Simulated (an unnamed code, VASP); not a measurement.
# Na2Si4O9 (glassy Na2Si4O9) in two plane-wave programs

Wanted: the spread between two codes on one cell, functional and k mesh. Of the first pair: The structure shown is the start of the unnamed-code relaxation below; VASP solves that cell, so the two are compared at the walk's first step.

Calculated with the unnamed code; plane waves, with VASP 6.6.1 beside it; PBE.

## (1) The structure

The cell holds 135 atoms: 18 Na, 81 O and 36 Si. Cell: a = 12.382 Å, b = 12.382 Å, c = 12.382 Å, α = 90.0°, β = 90.0°, γ = 90.0°. As first built, before any earlier steps moved the atoms or strained the cell (in the runner's words): 135 atoms (18 Na, 81 O, 36 Si) placed at random at 2.38 g/cm^3, melted at 4500 K for 20 ps at fixed volume with the Morse and Coulomb pair potential with partial charges (Pedone, Malavasi, Menziani, Cormack and Segre, J. Phys. Chem. B 110, 11780 (2006)). Quenched from 4500 K to 300 K at 20 K/ps and fixed volume, held 5 ps. The density is a measured one.

## (2) the unnamed code: relaxation, PBE

The unnamed code runs on its default PAW (the set named soft_2) files.

The two programs are compared at the cell with which this relaxation starts, whose forces are those of its first step.

input.yaml

```yaml
crystal:
  lattice:
    - [12.382, 0.0, 0.0]
    - [0.0, 12.382, 0.0]
    - [0.0, 0.0, 12.382]
  atoms:
    - { symbol: Na, position: [0.8446, 0.48708, 0.48938] }
    - { symbol: Na, position: [0.37369, 0.78861, 0.54999] }
    - { symbol: Na, position: [0.44119, 0.70926, 0.33421] }
    - { symbol: Na, position: [0.38933, 0.85783, 0.13131] }
    - { symbol: Na, position: [0.97561, 0.80436, 0.83476] }
    - { symbol: Na, position: [0.75254, 0.01014, 0.04639] }
    - { symbol: Na, position: [0.31871, 0.25316, 0.61756] }
    - { symbol: Na, position: [0.94528, 0.54625, 0.31435] }
    - { symbol: Na, position: [0.39354, 0.03444, 0.33746] }
    - { symbol: Na, position: [0.04776, 0.29419, 0.61615] }
    - { symbol: Na, position: [0.52393, 0.5688, 0.96307] }
    - { symbol: Na, position: [0.59683, 0.90934, 0.5059] }
    - { symbol: Na, position: [0.88368, 0.78532, 0.61355] }
    - { symbol: Na, position: [0.65805, 0.75523, 0.01951] }
    - { symbol: Na, position: [0.7669, 0.03004, 0.50652] }
    - { symbol: Na, position: [0.91297, 0.8291, 0.35915] }
    - { symbol: Na, position: [0.14125, 0.25095, 0.93029] }
    - { symbol: Na, position: [0.16725, 0.84111, 0.62164] }
    - { symbol: O, position: [0.64006, 0.29467, 0.84004] }
    - { symbol: O, position: [0.12443, 0.6127, 0.30892] }
    - { symbol: O, position: [0.16828, 0.00346, 0.82706] }
    - { symbol: O, position: [0.93945, 0.0629, 0.7293] }
    - { symbol: O, position: [0.28198, 0.69262, 0.43044] }
    - { symbol: O, position: [0.66317, 0.24775, 0.23378] }
    - { symbol: O, position: [0.95297, 0.1553, 0.53194] }
    - { symbol: O, position: [0.81504, 0.18487, 0.36552] }
    - { symbol: O, position: [0.82817, 0.70193, 0.01504] }
    - { symbol: O, position: [0.45863, 0.37975, 0.86271] }
    - { symbol: O, position: [0.53608, 0.5529, 0.54614] }
    - { symbol: O, position: [0.21502, 0.22665, 0.45924] }
[... 99 atom lines left out ...]
    - { symbol: Si, position: [0.17127, 0.72296, 0.00163] }
    - { symbol: Si, position: [0.63768, 0.91274, 0.26024] }
    - { symbol: Si, position: [0.01321, 0.44218, 0.04331] }
    - { symbol: Si, position: [0.38449, 0.45609, 0.78929] }
    - { symbol: Si, position: [0.72739, 0.93509, 0.78123] }
    - { symbol: Si, position: [0.99934, 0.98885, 0.12136] }
kpoints:
  mp_grid: { grid: [1, 1, 1] }
hamiltonian:
  xc: pbe
scf:
  occupations: { method: fixed }
output:
  forces: true
relax:
  f_tol: 0.05
  max_steps: 150
  cell: {}
```

Command:

```bash
> dft run input.yaml --threads 4 --pin off --max-ram 8192MiB --backend cpu --events-out ev --progress --plain --runs-dir out
```

Numbers of over 12 decimals in the logs are rounded to 6 here.

Output:

```text
Engine: dft, x86_64-unknown-linux-gnu
Pseudopotentials: kind: paw
Pseudopotential: Na, paw, valence charge 9, recommended cutoff 420 eV (normal), Na.paw
Pseudopotential: O, paw, valence charge 6, recommended cutoff 420 eV (normal), O.paw
Pseudopotential: Si, paw, valence charge 4, recommended cutoff 420 eV (normal), Si.paw
Functional definition: PBE
  parameter kappa = 0.804
  parameter beta = 0.066725
  exchange = pbe_x(kappa = kappa, mu = beta*pi^2/3)
  correlation = pbe_c(beta = beta)
Crystal: 135 atoms, lattice volume = 1898.333 Å³
Basis set: ecut = 420 eV, 37193 PW (Γ), exchange–correlation on 180×180×180 points (8 copies of the dense FFT grid, shifted against one another)
Bands: 531, of which v1, the nominal top of the filled ones, is band 396 counted from 1 (395 counted from 0)
Symmetry: 1 space group operations
Space group: P1 (ITA 1), of the structure as read, at distance tolerance 1.2e-4 Å
k-points: 1
Non-local potential: Na, projectors of the file, l = 0: 3, l = 1: 2, l = 2: 1
Non-local potential: O, projectors of the file, l = 0: 2, l = 1: 2, l = 2: 1
Non-local potential: Si, projectors of the file, l = 0: 2, l = 1: 2, l = 2: 2
PAW form: soft (Blöchl's): semilocal exchange-correlation on the pseudo side does not see the compensation charge
PAW one-centre angular grid: Na, 110 points (default); XC on 64 Gauss nodes
PAW one-centre angular grid: O, 110 points (default); XC on 64 Gauss nodes
PAW one-centre angular grid: Si, 110 points (default); XC on 64 Gauss nodes
Initial density: superposition of atomic densities (neutral atoms: chi_scale 0, normalization atom), corrected by the library's trained network
Initial wavefunctions: pseudopotential atomic-orbital guess
Functional: x = pbe(κ = 0.804, μ = 0.219515), c = pbe(β = 0.066725)
SCF iter   1: F=—  HF=-95737.573114 eV  |F-HF|=—  |Δ(HF+E_count)|=         —  Δρ=2.29e-3  dr2=1.79e-1  ethr=1.77e-3  ⟨swp⟩=5.0  Hψ=1810  notcnv=0  defer=133
preconditioner: auto → Resta (q_TF=auto, 2.358 Å⁻¹)  ε∞=2.7  [insulator: Δε(μ)=2.750 eV  Ē_g=17.925 eV  n_scr=436 (ndim 8)  ℏωp=23.4 eV  f_vac=0.179  ε∞_Penn≈2.7]
SCF iter   2: F=—  HF=-95737.539103 eV  |F-HF|=—  |Δ(HF+E_count)|=   3.40e-2  Δρ=1.23e-3  dr2=4.29e-2  ethr=2.26e-5  ⟨swp⟩=2.0  Hψ=788  notcnv=0  defer=133
SCF iter   3: F=—  HF=-95737.536689 eV  |F-HF|=—  |Δ(HF+E_count)|=   2.41e-3  Δρ=5.86e-4  dr2=1.24e-2  ethr=5.42e-6  ⟨swp⟩=2.0  Hψ=655  notcnv=0  defer=122
automatic band count: iteration 3 solves 520 bands in place of 531: the levels show a gap, and the empty bands left out lie too high to hold charge; the band table lists the bands solved (type scf.n_extra_bands for more)
SCF iter   4: F=—  HF=-95737.535002 eV  |F-HF|=—  |Δ(HF+E_count)|=   1.69e-3  Δρ=2.31e-4  dr2=1.18e-3  ethr=1.57e-6  ⟨swp⟩=2.0  Hψ=752  notcnv=0  defer=122
SCF iter   5: F=—  HF=-95737.535119 eV  |F-HF|=—  |Δ(HF+E_count)|=   1.17e-4  Δρ=1.28e-4  dr2=2.77e-4  ethr=1.48e-7  ⟨swp⟩=2.0  Hψ=782  notcnv=0  defer=122
SCF iter   6: F=—  HF=-95737.535150 eV  |F-HF|=—  |Δ(HF+E_count)|=   3.01e-5  Δρ=3.33e-5  dr2=1.83e-5  ethr=3.50e-8  ⟨swp⟩=2.0  Hψ=722  notcnv=0  defer=118
SCF iter   7: F=—  HF=-95737.539422 eV  |F-HF|=—  |Δ(HF+E_count)|=   4.27e-3  Δρ=1.71e-5  dr2=4.70e-6  ethr=2.31e-9  ⟨swp⟩=2.0  Hψ=916  notcnv=0  defer=118
SCF iter   8: F=—  HF=-95737.539424 eV  |F-HF|=—  |Δ(HF+E_count)|=   2.02e-6  Δρ=5.82e-6  dr2=5.74e-7  ethr=5.94e-10  ⟨swp⟩=3.0  Hψ=659  notcnv=0  defer=118
SCF iter   9: F=-95737.539424 eV  HF=-95737.539424 eV  |F-HF|=4.12e-8  |Δ(HF+E_count)|=   2.77e-7  Δρ=2.15e-6  dr2=8.45e-8  ethr=1.26e-11  ⟨swp⟩=5.0  Hψ=1588  notcnv=0
SCF 1 converged in 9 iterations: F = -95737.539424 eV  dr2 = 8.45e-8
  greatest PAW one-centre occupation: 0.999 electrons in one spin orbital (limit 2), on the Na atom at site 4 (counted from 0), in its partial waves of l = 0
relax step   1: F+E_penalty+E_count = -95737.53942450 eV  Δ(F+E_penalty+E_count) = +0.000e0 eV  max|allowed force component| = 7.131e0 eV/Å  Δτ_max = 0.0000 Å  P = +3.007 GPa  Ω = 1898.333 Å³  (9 SCF iters, dr2 threshold 1.00e-7 eV, accepted)
Crystal: 135 atoms, lattice volume = 1888.176 Å³
Basis set: ecut = 420 eV, 36881 PW (Γ), exchange–correlation on 180×180×180 points (8 copies of the dense FFT grid, shifted against one another)
Initial density: handed on by an earlier stage of this run
Initial wavefunctions: those handed on with the density
iter 1 solved again at ethr=2.29e-4 eV; its pass at ethr=3.10e-3 eV (dr2=1.81e0 eV) is discarded
SCF iter   1: F=—  HF=-95743.764252 eV  |F-HF|=—  |Δ(HF+E_count)|=         —  Δρ=1.16e-2  dr2=1.80e0  ethr=2.29e-4  ⟨swp⟩=1.0  Hψ=2055  notcnv=0  defer=119
automatic band count: iteration 1 solves 520 bands in place of 531: the levels show a gap, and the empty bands left out lie too high to hold charge; the band table lists the bands solved (type scf.n_extra_bands for more)
[...]
- { symbol: O, position: [0.542185, 0.551365, 0.562367] }
    - { symbol: O, position: [0.187070, 0.242210, 0.460886] }
    - { symbol: O, position: [0.688349, 0.236991, 0.617090] }
    - { symbol: O, position: [0.863248, 0.575530, 0.833009] }
    - { symbol: O, position: [0.627603, 0.896222, 0.130278] }
    - { symbol: O, position: [0.318014, 0.752454, 0.708399] }
    - { symbol: O, position: [0.637018, 0.730020, 0.495321] }
    - { symbol: O, position: [0.611408, 0.153297, 0.436146] }
    - { symbol: O, position: [0.913872, 0.897548, 0.084576] }
    - { symbol: O, position: [0.750498, 0.429610, 0.697841] }
    - { symbol: O, position: [0.108297, 0.488089, 0.134846] }
    - { symbol: O, position: [0.836619, 0.252048, 0.767195] }
    - { symbol: O, position: [0.062641, 0.943499, 0.229030] }
    - { symbol: O, position: [0.376290, 0.304157, 0.275041] }
    - { symbol: O, position: [0.423365, 0.964530, 0.545272] }
    - { symbol: O, position: [0.459000, 0.985348, 0.987203] }
    - { symbol: O, position: [0.804849, 0.848322, 0.780075] }
    - { symbol: O, position: [0.718786, 0.631220, 0.670612] }
    - { symbol: O, position: [0.048123, 0.746412, 0.022999] }
    - { symbol: O, position: [0.455968, 0.991521, 0.767617] }
    - { symbol: O, position: [1.008363, 0.310793, 0.067718] }
    - { symbol: O, position: [0.178974, 0.030423, 0.386008] }
    - { symbol: O, position: [0.109499, 0.031036, 0.612652] }
    - { symbol: O, position: [0.704553, 0.551865, 0.975971] }
[...]
- { symbol: O, position: [0.801365, 0.269165, 0.079055] }
    - { symbol: O, position: [0.938011, 0.106483, 0.133554] }
    - { symbol: O, position: [0.300353, 0.091885, 0.673562] }
    - { symbol: O, position: [0.560940, 0.621795, 0.160709] }
    - { symbol: O, position: [0.404497, 0.424911, 0.666246] }
    - { symbol: O, position: [0.934942, 0.713516, 0.217223] }
    - { symbol: O, position: [0.291445, 0.297641, 0.062420] }
    - { symbol: O, position: [0.628390, 0.918385, 0.874462] }
    - { symbol: Si, position: [0.824898, 0.579268, 0.965730] }
    - { symbol: Si, position: [0.463731, 0.447481, 0.545671] }
    - { symbol: Si, position: [0.195668, 0.566813, 0.196091] }
    - { symbol: Si, position: [0.696385, 0.142035, 0.330392] }
    - { symbol: Si, position: [0.981574, 0.050449, 0.594889] }
    - { symbol: Si, position: [0.918289, 0.215102, 0.054496] }
    - { symbol: Si, position: [0.312234, 0.235752, 0.175344] }
    - { symbol: Si, position: [0.607810, 0.659507, 0.606527] }
    - { symbol: Si, position: [0.152003, 0.164608, 0.362130] }
    - { symbol: Si, position: [0.167287, 0.916658, 0.312027] }
    - { symbol: Si, position: [0.936248, 0.760175, 0.096981] }
    - { symbol: Si, position: [0.190289, 0.976249, 0.942861] }
    - { symbol: Si, position: [0.609107, 0.530205, 0.240548] }
    - { symbol: Si, position: [0.725659, 0.697892, 0.394615] }
    - { symbol: Si, position: [0.166377, 0.686979, 0.416303] }
    - { symbol: Si, position: [0.813599, 0.547388, 0.712506] }
    - { symbol: Si, position: [0.687534, 0.309099, 0.132612] }
    - { symbol: Si, position: [0.418877, 0.043322, 0.648732] }
    - { symbol: Si, position: [0.386963, 0.430942, 0.314494] }
    - { symbol: Si, position: [0.501191, 0.924583, 0.873492] }
    - { symbol: Si, position: [0.424779, 0.723131, 0.767784] }
    - { symbol: Si, position: [0.577450, 0.219208, 0.548506] }
    - { symbol: Si, position: [0.032693, 0.618478, 0.633880] }
    - { symbol: Si, position: [0.539921, 0.293070, 0.915833] }
[...]
- { symbol: Si, position: [0.176429, 0.090497, 0.714422] }
    - { symbol: Si, position: [0.872057, 0.131354, 0.816335] }
    - { symbol: Si, position: [0.173466, 0.727344, 0.00173414] }
    - { symbol: Si, position: [0.632807, 0.897338, 0.261924] }
    - { symbol: Si, position: [0.028063, 0.441427, 0.039870] }
    - { symbol: Si, position: [0.393473, 0.469870, 0.794359] }
    - { symbol: Si, position: [0.720669, 0.944503, 0.775619] }
    - { symbol: Si, position: [1.004124, 0.990129, 0.118894] }
```

Elapsed: 4 min, on 4 threads of Intel Xeon 6975P-C (Granite Rapids), shared host; peak memory 2.7 GiB.

## (3) VASP: single point, PBE, start cell, pair 1

The same cell, functional and mesh now go to VASP, with its own data sets.

Lines of VASP's logs that name or quote its potential files are left out.

INCAR

```
SYSTEM = Na2Si4O9
PREC = Accurate
ENCUT = 520
EDIFF = 1E-06
NELM = 120
ISMEAR = 0
SIGMA = 0.01
LREAL = Auto
ALGO = Normal
GGA = PE
NBANDS = 472
LORBIT = 11
LWAVE = .FALSE.
LCHARG = .FALSE.
ISIF = 2
LASPH = .TRUE.
GGA_COMPAT = .FALSE.
EFERMI = MIDGAP
```

POSCAR

```
Na2Si4O9
1.0
   12.3820000000      0.0000000000      0.0000000000
    0.0000000000     12.3820000000      0.0000000000
    0.0000000000      0.0000000000     12.3820000000
Na O Si
18 81 36
Direct
    0.8445969956      0.4870780165      0.4893797448
    0.3736876110      0.7886125020      0.5499919238
    0.4411888225      0.7092634469      0.3342109514
    0.3893312874      0.8578339525      0.1313115813
    0.9756097561      0.8043611694      0.8347601357
    0.7525440155      0.0101437571      0.0463899209
    0.3187126474      0.2531578097      0.6175577451
    0.9452834760      0.5462526248      0.3143514780
    0.3935390082      0.0344370861      0.3374575997
    0.0477628816      0.2941931837      0.6161524794
    0.5239298982      0.5688014860      0.9630673558
    0.5968260378      0.9093361331      0.5059037312
    0.8836779196      0.7853173962      0.6135519302
    0.6580520110      0.7552334033      0.0195121951
    0.7669035697      0.0300436117      0.5065175254
    0.9129704410      0.8290986916      0.3591503796
    0.1412534324      0.2509529963      0.9302939751
    0.1672508480      0.8411080601      0.6216362462
    0.6400581489      0.2946696818      0.8400419964
    0.1244306251      0.6127039251      0.3089161686
    0.1682765304      0.0034566306      0.8270634792
    0.9394524309      0.0628977548      0.7293005976
    0.2819819092      0.6926183169      0.4304393474
    0.6631723470      0.2477467291      0.2337829107
    0.9529720562      0.1552980132      0.5319415280
    0.8150379583      0.1848732030      0.3655225327
    0.8281699241      0.7019302213      0.0150379583
    0.4586335002      0.3797528671      0.8627120013
    0.5360765628      0.5528993701      0.5461395574
    0.2150218058      0.2266515910      0.4592392182
[... 99 atom lines left out ...]
    0.1712728154      0.7229607495      0.0016314004
    0.6376837345      0.9127362300      0.2602406719
    0.0132127282      0.4421822000      0.0433128735
    0.3844936198      0.4560894847      0.7892909062
    0.7273865288      0.9350912615      0.7812308189
    0.9993377483      0.9888467130      0.1213616540
```

KPOINTS

```
Automatic mesh
0
Gamma
1 1 1
0 0 0
```

PAW data sets: Na_pv, O and Si (PBE family, release 64).

Command:

```bash
> export OMP_NUM_THREADS=3
> mpirun -np 1 vasp_gam
```

Output:

```text
[banner, memory and clock lines left out]
running    1 mpi-ranks, on    1 nodes
[...]
Offloading initialized ...    1 GPUs detected
[...]
LDA part: xc-table for (Slater+PW92), standard interpolation
 POSCAR, INCAR and KPOINTS ok, starting setup
[...]
entering main loop
       N       E                     dE             d eps       ncg     rms          rms(c)
DAV:   1     0.996753557851E+04    0.99675E+04   -0.40945E+05   944   0.176E+03
DAV:   2     0.443861956872E+03   -0.95237E+04   -0.90193E+04  1048   0.478E+02
DAV:   3    -0.100838895776E+04   -0.14523E+04   -0.14222E+04  1040   0.205E+02
DAV:   4    -0.109964851262E+04   -0.91260E+02   -0.90237E+02  1168   0.553E+01
[...]
DAV:  19    -0.952847721253E+03    0.26654E-05   -0.17337E-05  1040   0.110E-02    0.584E-03
DAV:  20    -0.952847721753E+03   -0.49963E-06   -0.10189E-05  1136   0.675E-03    0.437E-03
DAV:  21    -0.952847721740E+03    0.13351E-07   -0.10274E-06   688   0.296E-03
   1 F= -.95284772E+03 E0= -.95284772E+03  d E =0.000000E+00
```

From OUTCAR (step 3):

```text
  FREE ENERGIE OF THE ION-ELECTRON SYSTEM (eV)
  ---------------------------------------------------
  free  energy   TOTEN  =      -952.8477217398 eV

  energy  without entropy=     -952.8477217398  energy(sigma->0) =     -952.84772174
```

The run ends at a pressure of 3.11 GPa, with forces up to 7.9 eV/Å.

(Part 1 of 2 ends here.)

[Lines on the potential files, build, host, timing and source positions are cut from VASP's logs without a mark.]

[Logs are printed without paths, hosts, clocks, repeated set-up lines and the standing remarks that a program may print on its own settings, such as how far it seeks lower states.]

[Hosts, paths, dates, database ids (printed as entryN), source tags and the programs' standing remarks are cut or masked in the printed files.]

[VASP runs that did not converge can be left out without a line of their own.]
